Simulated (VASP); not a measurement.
# BaCo2As2: how cutoff and mesh change the relaxed cell, part 2 of 2

Aim: test the relaxed volume of BaCo2As2 against cutoff and mesh. The starting structure is a computed structure from the Materials Project. The first relaxation on each setting starts from this cell expanded by 3 % in volume.

VASP 6.6.1.

Results so far: reference 19.03 Å³ an atom; a cutoff of 270 eV 18.87 Å³ an atom.

## Step 4: Relaxation with a 4×4×4 mesh

Level of this step: PBEsol, spin-polarised from a ferromagnetic start; plane waves and PAW (Ba_sv, As, Co) (VASP).

Against step 2 the input has a 4×4×4 mesh. This run starts from the cell of an earlier relaxation, which isn't shown; the restart sets up the plane waves anew.

Contents of INCAR:

```
SYSTEM = BaCo2As2
PREC = Accurate
ENCUT = 450
EDIFF = 1E-06
NELM = 100
ISMEAR = 1
SIGMA = 0.15
LREAL = .FALSE.
ALGO = Normal
GGA = PS
NBANDS = 30
ISPIN = 2
MAGMOM = 0 0 0 2 2
LASPH = .TRUE.
LMAXMIX = 4
LORBIT = 11
LWAVE = .FALSE.
LCHARG = .FALSE.
KPAR = 8
IBRION = 2
NSW = 50
ISIF = 3
EDIFFG = -0.006
```

Contents of POSCAR:

```
BaCo2As2
1.0
    0.0000000000     -3.8743962446      0.0000000000
   -3.8743962446      0.0000000000      0.0000000000
    1.9371981222     -1.9371981222     -6.3206307956
Ba As Co
1 2 2
Direct
    0.0000000000      0.0000000000      0.0000000000
    0.3480019605      0.6519980395      0.3039960790
    0.6519980395      0.3480019605      0.6960039210
    0.2500000000      0.2500000000      0.5000000000
    0.7500000000      0.7500000000      0.5000000000
```

Contents of KPOINTS:

```
Automatic mesh
0
Gamma
4 4 4
0 0 0
```

Potentials, in the order of the species: Ba_sv, As and Co (PBE family, release 64).

Run with:

```console
mpirun -np 8 vasp_std
```

Log:

```text
[... set-up lines as in an earlier step ...]
 entering main loop
       N       E                     dE             d eps       ncg     rms          rms(c)
DAV:   1     0.258356926451E+03    0.25836E+03   -0.14775E+04  1560   0.114E+03
DAV:   2    -0.118440051829E+02   -0.27020E+03   -0.25485E+03  1594   0.277E+02
DAV:   3    -0.336783407215E+02   -0.21834E+02   -0.21090E+02  1930   0.914E+01
DAV:   4    -0.344228924785E+02   -0.74455E+00   -0.73905E+00  2210   0.157E+01
[...]
DAV:  14    -0.310513636716E+02   -0.21302E-04   -0.55086E-05  2130   0.455E-02    0.383E-02
DAV:  15    -0.310513704630E+02   -0.67914E-05   -0.11120E-05  1954   0.245E-02    0.190E-02
DAV:  16    -0.310513696889E+02    0.77414E-06   -0.13524E-06  1218   0.123E-02
   1 F= -.31051370E+02 E0= -.31051673E+02  d E =-.310514E+02  mag=     0.9374
[...]
N       E                     dE             d eps       ncg     rms          rms(c)
DAV:   1    -0.310527507965E+02   -0.13803E-02   -0.16231E-02  1740   0.134E+00    0.347E-01
[...]
DAV:   5    -0.310513044782E+02    0.20202E-04   -0.40959E-05  2304   0.733E-02    0.178E-02
DAV:   6    -0.310513030192E+02    0.14590E-05   -0.47036E-06  1984   0.134E-02    0.862E-03
DAV:   7    -0.310513022257E+02    0.79350E-06   -0.83291E-07  1108   0.821E-03
   2 F= -.31051302E+02 E0= -.31051633E+02  d E =0.674632E-04  mag=     0.9391
 trial-energy change:    0.000067  1 .order    0.000021   -0.000099    0.000140
 step:   0.2154(harm=  0.4143)  dis= 0.00001  next Energy=   -31.051380 (dE=-0.102E-04)
[...]
N       E                     dE             d eps       ncg     rms          rms(c)
DAV:   1    -0.310522589174E+02   -0.95590E-03   -0.10039E-02  1746   0.105E+00    0.273E-01
DAV:   2    -0.310564558410E+02   -0.41969E-02   -0.21948E-02  1992   0.189E+00    0.609E-01
DAV:   3    -0.310513910050E+02    0.50648E-02   -0.12004E-02  1950   0.146E+00    0.512E-02
DAV:   4    -0.310513815027E+02    0.95023E-05   -0.47095E-04  1734   0.957E-02    0.356E-02
DAV:   5    -0.310513701189E+02    0.11384E-04   -0.25534E-05  2168   0.594E-02    0.129E-02
DAV:   6    -0.310513698979E+02    0.22097E-06   -0.34168E-06  1796   0.112E-02
   3 F= -.31051370E+02 E0= -.31051676E+02  d E =-.209051E-06  mag=     0.9374
[...]
reached required accuracy - stopping structural energy minimisation
```

Wall time 17 s (8 MPI ranks of AMD EPYC 9R45, shared host); peak memory 2 GiB.

From OUTCAR (step 4):

```text
  Total       -0.0279437     -0.0279437     -0.0293651      0.0000000      0.0000000     -0.0000000
  in kB       -0.4717026     -0.4717026     -0.4956956      0.0000000      0.0000000     -0.0000000
  external PRESSURE =      -0.4797003 kB  Pullay stress =       0.0000000 kB

 POSITION                                       TOTAL-FORCE (eV/Angst)
 -----------------------------------------------------------------------------------
      1.93743     -1.93743     -6.32144         0.000000     -0.000000      0.000000
     -1.93743     -1.93743     -1.92168        -0.000000      0.000000     -0.001822
     -0.00000     -3.87485     -4.39976         0.000000     -0.000000      0.001822
     -0.00000     -1.93743     -3.16072         0.000000      0.000000     -0.000000
     -1.93743     -3.87485     -3.16072        -0.000000      0.000000      0.000000
 -----------------------------------------------------------------------------------
    total drift:                               -0.000000     -0.000000     -0.000000

  FREE ENERGIE OF THE ION-ELECTRON SYSTEM (eV)
  ---------------------------------------------------
  free  energy   TOTEN  =       -31.0513698979 eV

  energy  without entropy=      -31.0522887704  energy(sigma->0) =      -31.05167619

 magnetization (x)
# of ion       s       p       d       tot
------------------------------------------
    1        0.004  -0.001   0.045   0.048
    2        0.001  -0.001   0.001   0.001
    3        0.001  -0.001   0.001   0.001
    4        0.006   0.001   0.388   0.396
    5        0.006   0.001   0.388   0.396
--------------------------------------------------
tot          0.020  -0.001   0.822   0.841

[... 1 part as in an earlier step ...]

[... 3 further parts left out ...]
[key lines of the parts left out:]
E-fermi :   6.2271
```

With a 4×4×4 mesh the cell ends at 18.983 Å³ an atom, -0.26 % from the reference, a by -0.6 % and c by +1.0 %.

## Step 5: Relaxation with a cutoff of 600 eV

Against step 2 the input has ENCUT = 600. This run starts from the cell of an earlier relaxation, which isn't shown; the restart sets up the plane waves anew.

Changes to INCAR since step 4:

```diff
@@ -2,3 +2,3 @@
 PREC = Accurate
-ENCUT = 450
+ENCUT = 600
 EDIFF = 1E-06
```

Contents of POSCAR:

```
BaCo2As2
1.0
    0.0000000000     -3.8989188955      0.0000000000
   -3.8989188955      0.0000000000      0.0000000000
    1.9494594477     -1.9494594477     -6.2589729744
Ba As Co
1 2 2
Direct
    0.0000000000      0.0000000000      0.0000000000
    0.3473024727      0.6526975273      0.3053950546
    0.6526975273      0.3473024727      0.6946049454
    0.2500000000      0.2500000000      0.5000000000
    0.7500000000      0.7500000000      0.5000000000
```

Contents of KPOINTS:

```
Automatic mesh
0
Gamma
8 8 8
0 0 0
```

Run with:

```console
mpirun -np 8 vasp_std
```

Log:

```text
[... set-up lines as in an earlier step ...]
 entering main loop
       N       E                     dE             d eps       ncg     rms          rms(c)
DAV:   1     0.296718042421E+03    0.29672E+03   -0.17770E+04  7080   0.143E+03
DAV:   2    -0.718179562452E+01   -0.30390E+03   -0.28653E+03  7242   0.315E+02
DAV:   3    -0.334251869045E+02   -0.26243E+02   -0.25344E+02  8710   0.106E+02
DAV:   4    -0.343817792003E+02   -0.95659E+00   -0.94855E+00  9816   0.178E+01
[...]
DAV:  14    -0.310646967869E+02   -0.13302E-04   -0.48507E-05  8722   0.450E-02    0.315E-02
DAV:  15    -0.310646979366E+02   -0.11497E-05   -0.54308E-06  9114   0.154E-02    0.172E-02
DAV:  16    -0.310646976717E+02    0.26488E-06   -0.11772E-06  6124   0.112E-02
   1 F= -.31064698E+02 E0= -.31065860E+02  d E =-.310647E+02  mag=     0.9418
[... from here on, the cycles between the ionic steps are left out ...]
   2 F= -.31064667E+02 E0= -.31065837E+02  d E =0.302419E-04  mag=     0.9428
   3 F= -.31064691E+02 E0= -.31065852E+02  d E =0.697140E-05  mag=     0.9421
   4 F= -.31064696E+02 E0= -.31065855E+02  d E =0.119009E-05  mag=     0.9417
   5 F= -.31064698E+02 E0= -.31065855E+02  d E =0.757345E-07  mag=     0.9416
   6 F= -.31064698E+02 E0= -.31065855E+02  d E =-.886835E-07  mag=     0.9415
[...]
reached required accuracy - stopping structural energy minimisation
```

Wall time 88 s (8 MPI ranks); peak memory 4.1 GiB; 11 min of CPU time.

From OUTCAR (step 5):

```text
  Total       -0.0165711     -0.0165711     -0.0268603      0.0000000      0.0000000     -0.0000000
  in kB       -0.2790263     -0.2790263     -0.4522766      0.0000000      0.0000000     -0.0000000
  external PRESSURE =      -0.3367764 kB  Pullay stress =       0.0000000 kB

 POSITION                                       TOTAL-FORCE (eV/Angst)
 -----------------------------------------------------------------------------------
     -0.00000     -0.00000      0.00000        -0.000000     -0.000000      0.000000
     -1.94950     -1.94950     -1.91148         0.000000     -0.000000      0.003190
     -0.00000     -3.89900     -4.34760        -0.000000      0.000000     -0.003190
     -0.00000     -1.94950     -3.12954         0.000000      0.000000     -0.000000
     -1.94950     -3.89900     -3.12954        -0.000000     -0.000000      0.000000
 -----------------------------------------------------------------------------------
    total drift:                                0.000000      0.000000     -0.000000

  FREE ENERGIE OF THE ION-ELECTRON SYSTEM (eV)
  ---------------------------------------------------
  free  energy   TOTEN  =       -31.0646977604 eV

  energy  without entropy=      -31.0681703706  energy(sigma->0) =      -31.06585530

 magnetization (x)
# of ion       s       p       d       tot
------------------------------------------
    1        0.002   0.000   0.019   0.021
    2        0.001   0.001  -0.001   0.001
    3        0.001   0.001  -0.001   0.001
    4        0.007   0.001   0.430   0.438
    5        0.007   0.001   0.430   0.438
--------------------------------------------------
tot          0.018   0.003   0.877   0.898

[... 2 parts as in an earlier step ...]

[... 2 further parts left out ...]
[key lines of the parts left out:]
E-fermi :   6.1929
```

With a cutoff of 600 eV the cell ends at 19.030 Å³ an atom, -0.01 % from the reference.

## Step 6: Relaxation with a 12×12×12 mesh

Against step 2 the input has a 12×12×12 mesh. This run starts from the cell of an earlier relaxation, which isn't shown; the restart sets up the plane waves anew.

Changes to INCAR since step 5:

```diff
@@ -2,3 +2,3 @@
 PREC = Accurate
-ENCUT = 600
+ENCUT = 450
 EDIFF = 1E-06
```

Contents of POSCAR:

```
BaCo2As2
1.0
    0.0000000000     -3.8962467969      0.0000000000
   -3.8962467969      0.0000000000      0.0000000000
    1.9481233984     -1.9481233984     -6.2659228426
Ba As Co
1 2 2
Direct
    0.0000000000      0.0000000000      0.0000000000
    0.3474400312      0.6525599688      0.3051199376
    0.6525599688      0.3474400312      0.6948800624
    0.2500000000      0.2500000000      0.5000000000
    0.7500000000      0.7500000000      0.5000000000
```

Contents of KPOINTS:

```
Automatic mesh
0
Gamma
12 12 12
0 0 0
```

Run with:

```console
mpirun -np 8 vasp_std
```

Log:

```text
[... set-up lines as in an earlier step ...]
 entering main loop
       N       E                     dE             d eps       ncg     rms          rms(c)
DAV:   1     0.259650224382E+03    0.25965E+03   -0.14770E+04 19560   0.114E+03
DAV:   2    -0.118067360172E+02   -0.27146E+03   -0.25613E+03 20168   0.277E+02
DAV:   3    -0.336658812487E+02   -0.21859E+02   -0.21156E+02 24136   0.915E+01
DAV:   4    -0.344008673570E+02   -0.73499E+00   -0.72937E+00 27314   0.156E+01
[...]
DAV:  13    -0.310633274019E+02   -0.37898E-04   -0.35958E-04 27530   0.171E-01    0.686E-02
DAV:  14    -0.310633381660E+02   -0.10764E-04   -0.52845E-05 26464   0.478E-02    0.301E-02
DAV:  15    -0.310633389723E+02   -0.80633E-06   -0.60200E-06 24482   0.144E-02
   1 F= -.31063339E+02 E0= -.31063601E+02  d E =-.310633E+02  mag=     0.8383
[... from here on, the cycles between the ionic steps are left out ...]
   2 F= -.31063286E+02 E0= -.31063544E+02  d E =0.534672E-04  mag=     0.8366
   3 F= -.31063323E+02 E0= -.31063581E+02  d E =0.160418E-04  mag=     0.8366
   4 F= -.31063333E+02 E0= -.31063591E+02  d E =0.613172E-05  mag=     0.8365
   5 F= -.31063336E+02 E0= -.31063594E+02  d E =0.257777E-05  mag=     0.8365
   6 F= -.31063338E+02 E0= -.31063596E+02  d E =0.120164E-05  mag=     0.8365
   7 F= -.31063339E+02 E0= -.31063599E+02  d E =0.259814E-06  mag=     0.8365
   8 F= -.31063338E+02 E0= -.31063596E+02  d E =0.895231E-06  mag=     0.8365
   9 F= -.31063338E+02 E0= -.31063597E+02  d E =0.766796E-06  mag=     0.8365
  10 F= -.31063338E+02 E0= -.31063597E+02  d E =0.781753E-06  mag=     0.8365
  11 F= -.31063338E+02 E0= -.31063597E+02  d E =0.744962E-06  mag=     0.8366
  12 F= -.31063338E+02 E0= -.31063597E+02  d E =0.731733E-06  mag=     0.8366
  13 F= -.31063338E+02 E0= -.31063597E+02  d E =0.722730E-06  mag=     0.8366
  14 F= -.31063358E+02 E0= -.31063611E+02  d E =-.199204E-04  mag=     0.8346
  15 F= -.31063351E+02 E0= -.31063596E+02  d E =-.123811E-04  mag=     0.8322
  16 F= -.31063359E+02 E0= -.31063609E+02  d E =-.203967E-04  mag=     0.8331
  17 F= -.31063360E+02 E0= -.31063613E+02  d E =-.220897E-04  mag=     0.8340
  18 F= -.31063360E+02 E0= -.31063613E+02  d E =-.215177E-04  mag=     0.8343
  19 F= -.31063359E+02 E0= -.31063612E+02  d E =-.209372E-04  mag=     0.8345
[...]
reached required accuracy - stopping structural energy minimisation
```

It took 4.4 min on 8 MPI ranks; peak memory 5.5 GiB; 33 min of CPU time.

From OUTCAR (step 6):

```text
  Total        0.0004572      0.0004572      0.0279385      0.0000000     -0.0000000      0.0000000
  in kB        0.0077050      0.0077050      0.4708749      0.0000000     -0.0000000      0.0000000
  external PRESSURE =       0.1620950 kB  Pullay stress =       0.0000000 kB

 POSITION                                       TOTAL-FORCE (eV/Angst)
 -----------------------------------------------------------------------------------
     -0.00000     -0.00000     -0.00000         0.000000      0.000000      0.000000
     -1.94762     -1.94762     -1.91171         0.000000     -0.000000      0.005095
     -0.00000     -3.89525     -4.35354        -0.000000      0.000000     -0.005095
     -0.00000     -1.94762     -3.13262         0.000000     -0.000000      0.000000
     -1.94762     -3.89525     -3.13262        -0.000000      0.000000     -0.000000
 -----------------------------------------------------------------------------------
    total drift:                               -0.000000     -0.000000     -0.000000

  FREE ENERGIE OF THE ION-ELECTRON SYSTEM (eV)
  ---------------------------------------------------
  free  energy   TOTEN  =       -31.0633591868 eV

  energy  without entropy=      -31.0641190967  energy(sigma->0) =      -31.06361249

 magnetization (x)
# of ion       s       p       d       tot
------------------------------------------
    1        0.002   0.000   0.015   0.017
    2        0.001  -0.001  -0.001  -0.002
    3        0.001  -0.001  -0.001  -0.002
    4        0.006  -0.000   0.391   0.397
    5        0.006  -0.000   0.391   0.397
--------------------------------------------------
tot          0.015  -0.002   0.795   0.808

[... 1 part as in an earlier step ...]

[... 3 further parts left out ...]
[key lines of the parts left out:]
E-fermi :   6.2076
```

With a 12×12×12 mesh the cell ends at 19.012 Å³ an atom, -0.10 % from the reference.

## Step 7: Comparison

```tsv
run	volume (Å³/atom)	change (%)	pressure left (GPa)	core minutes
reference	19.032	-	0.02	27.1
a cutoff of 270 eV	18.867	-0.86	0.02	18.1
a 4×4×4 mesh	18.983	-0.26	-0.05	12.1
a cutoff of 600 eV	19.03	-0.01	-0.03	48.5
a 12×12×12 mesh	19.012	-0.1	0.02	103.0
```

Core minutes are wall time times ranks, summed over the relaxations behind a row (those for a bulk modulus apart), on shared hosts.

## Step 8: Summary of results

```yaml
volume_of_the_reference: 19.03 Å³/atom
volume_against_the_reference_a_cutoff_of_270_ev: -0.86 %
volume_against_the_reference_a_4x4x4_mesh: -0.26 %
volume_against_the_reference_a_cutoff_of_600_ev: -0.01 %
volume_against_the_reference_a_12x12x12_mesh: -0.10 %
```

**Reading.** The volume moves most with a cutoff of 270 eV: -0.86 % against the reference (450 eV, 8×8×8 mesh). On finer settings it changes by -0.01 % with a cutoff of 600 eV and -0.10 % with a 12×12×12 mesh. The axes move most with a 4×4×4 mesh: a by -0.6 % and c by +1.0 %, which partly cancels in the volume. The relaxations stop with up to 0.05 GPa left, which at a bulk modulus of 50 GPa, to name a scale, is 0.10 % of the volume, and more along a soft axis. That understates it: a restart alone still moved the volume by up to 0.5 %. A cell that shrinks at the lower cutoff is the usual mark of Pulay stress, the error that a plane-wave basis makes when it is kept while the volume changes. Further runs on this material are not shown.

[Lines on the potential files, build, host, timing and source positions are cut from VASP's logs without a mark.]

[Logs are printed without paths, hosts, clocks, repeated set-up lines and the standing remarks that a program may print on its own settings, such as how far it seeks lower states.]

[Hosts, paths, dates, database ids (printed as entryN), source tags and the programs' standing remarks are cut or masked in the printed files.]
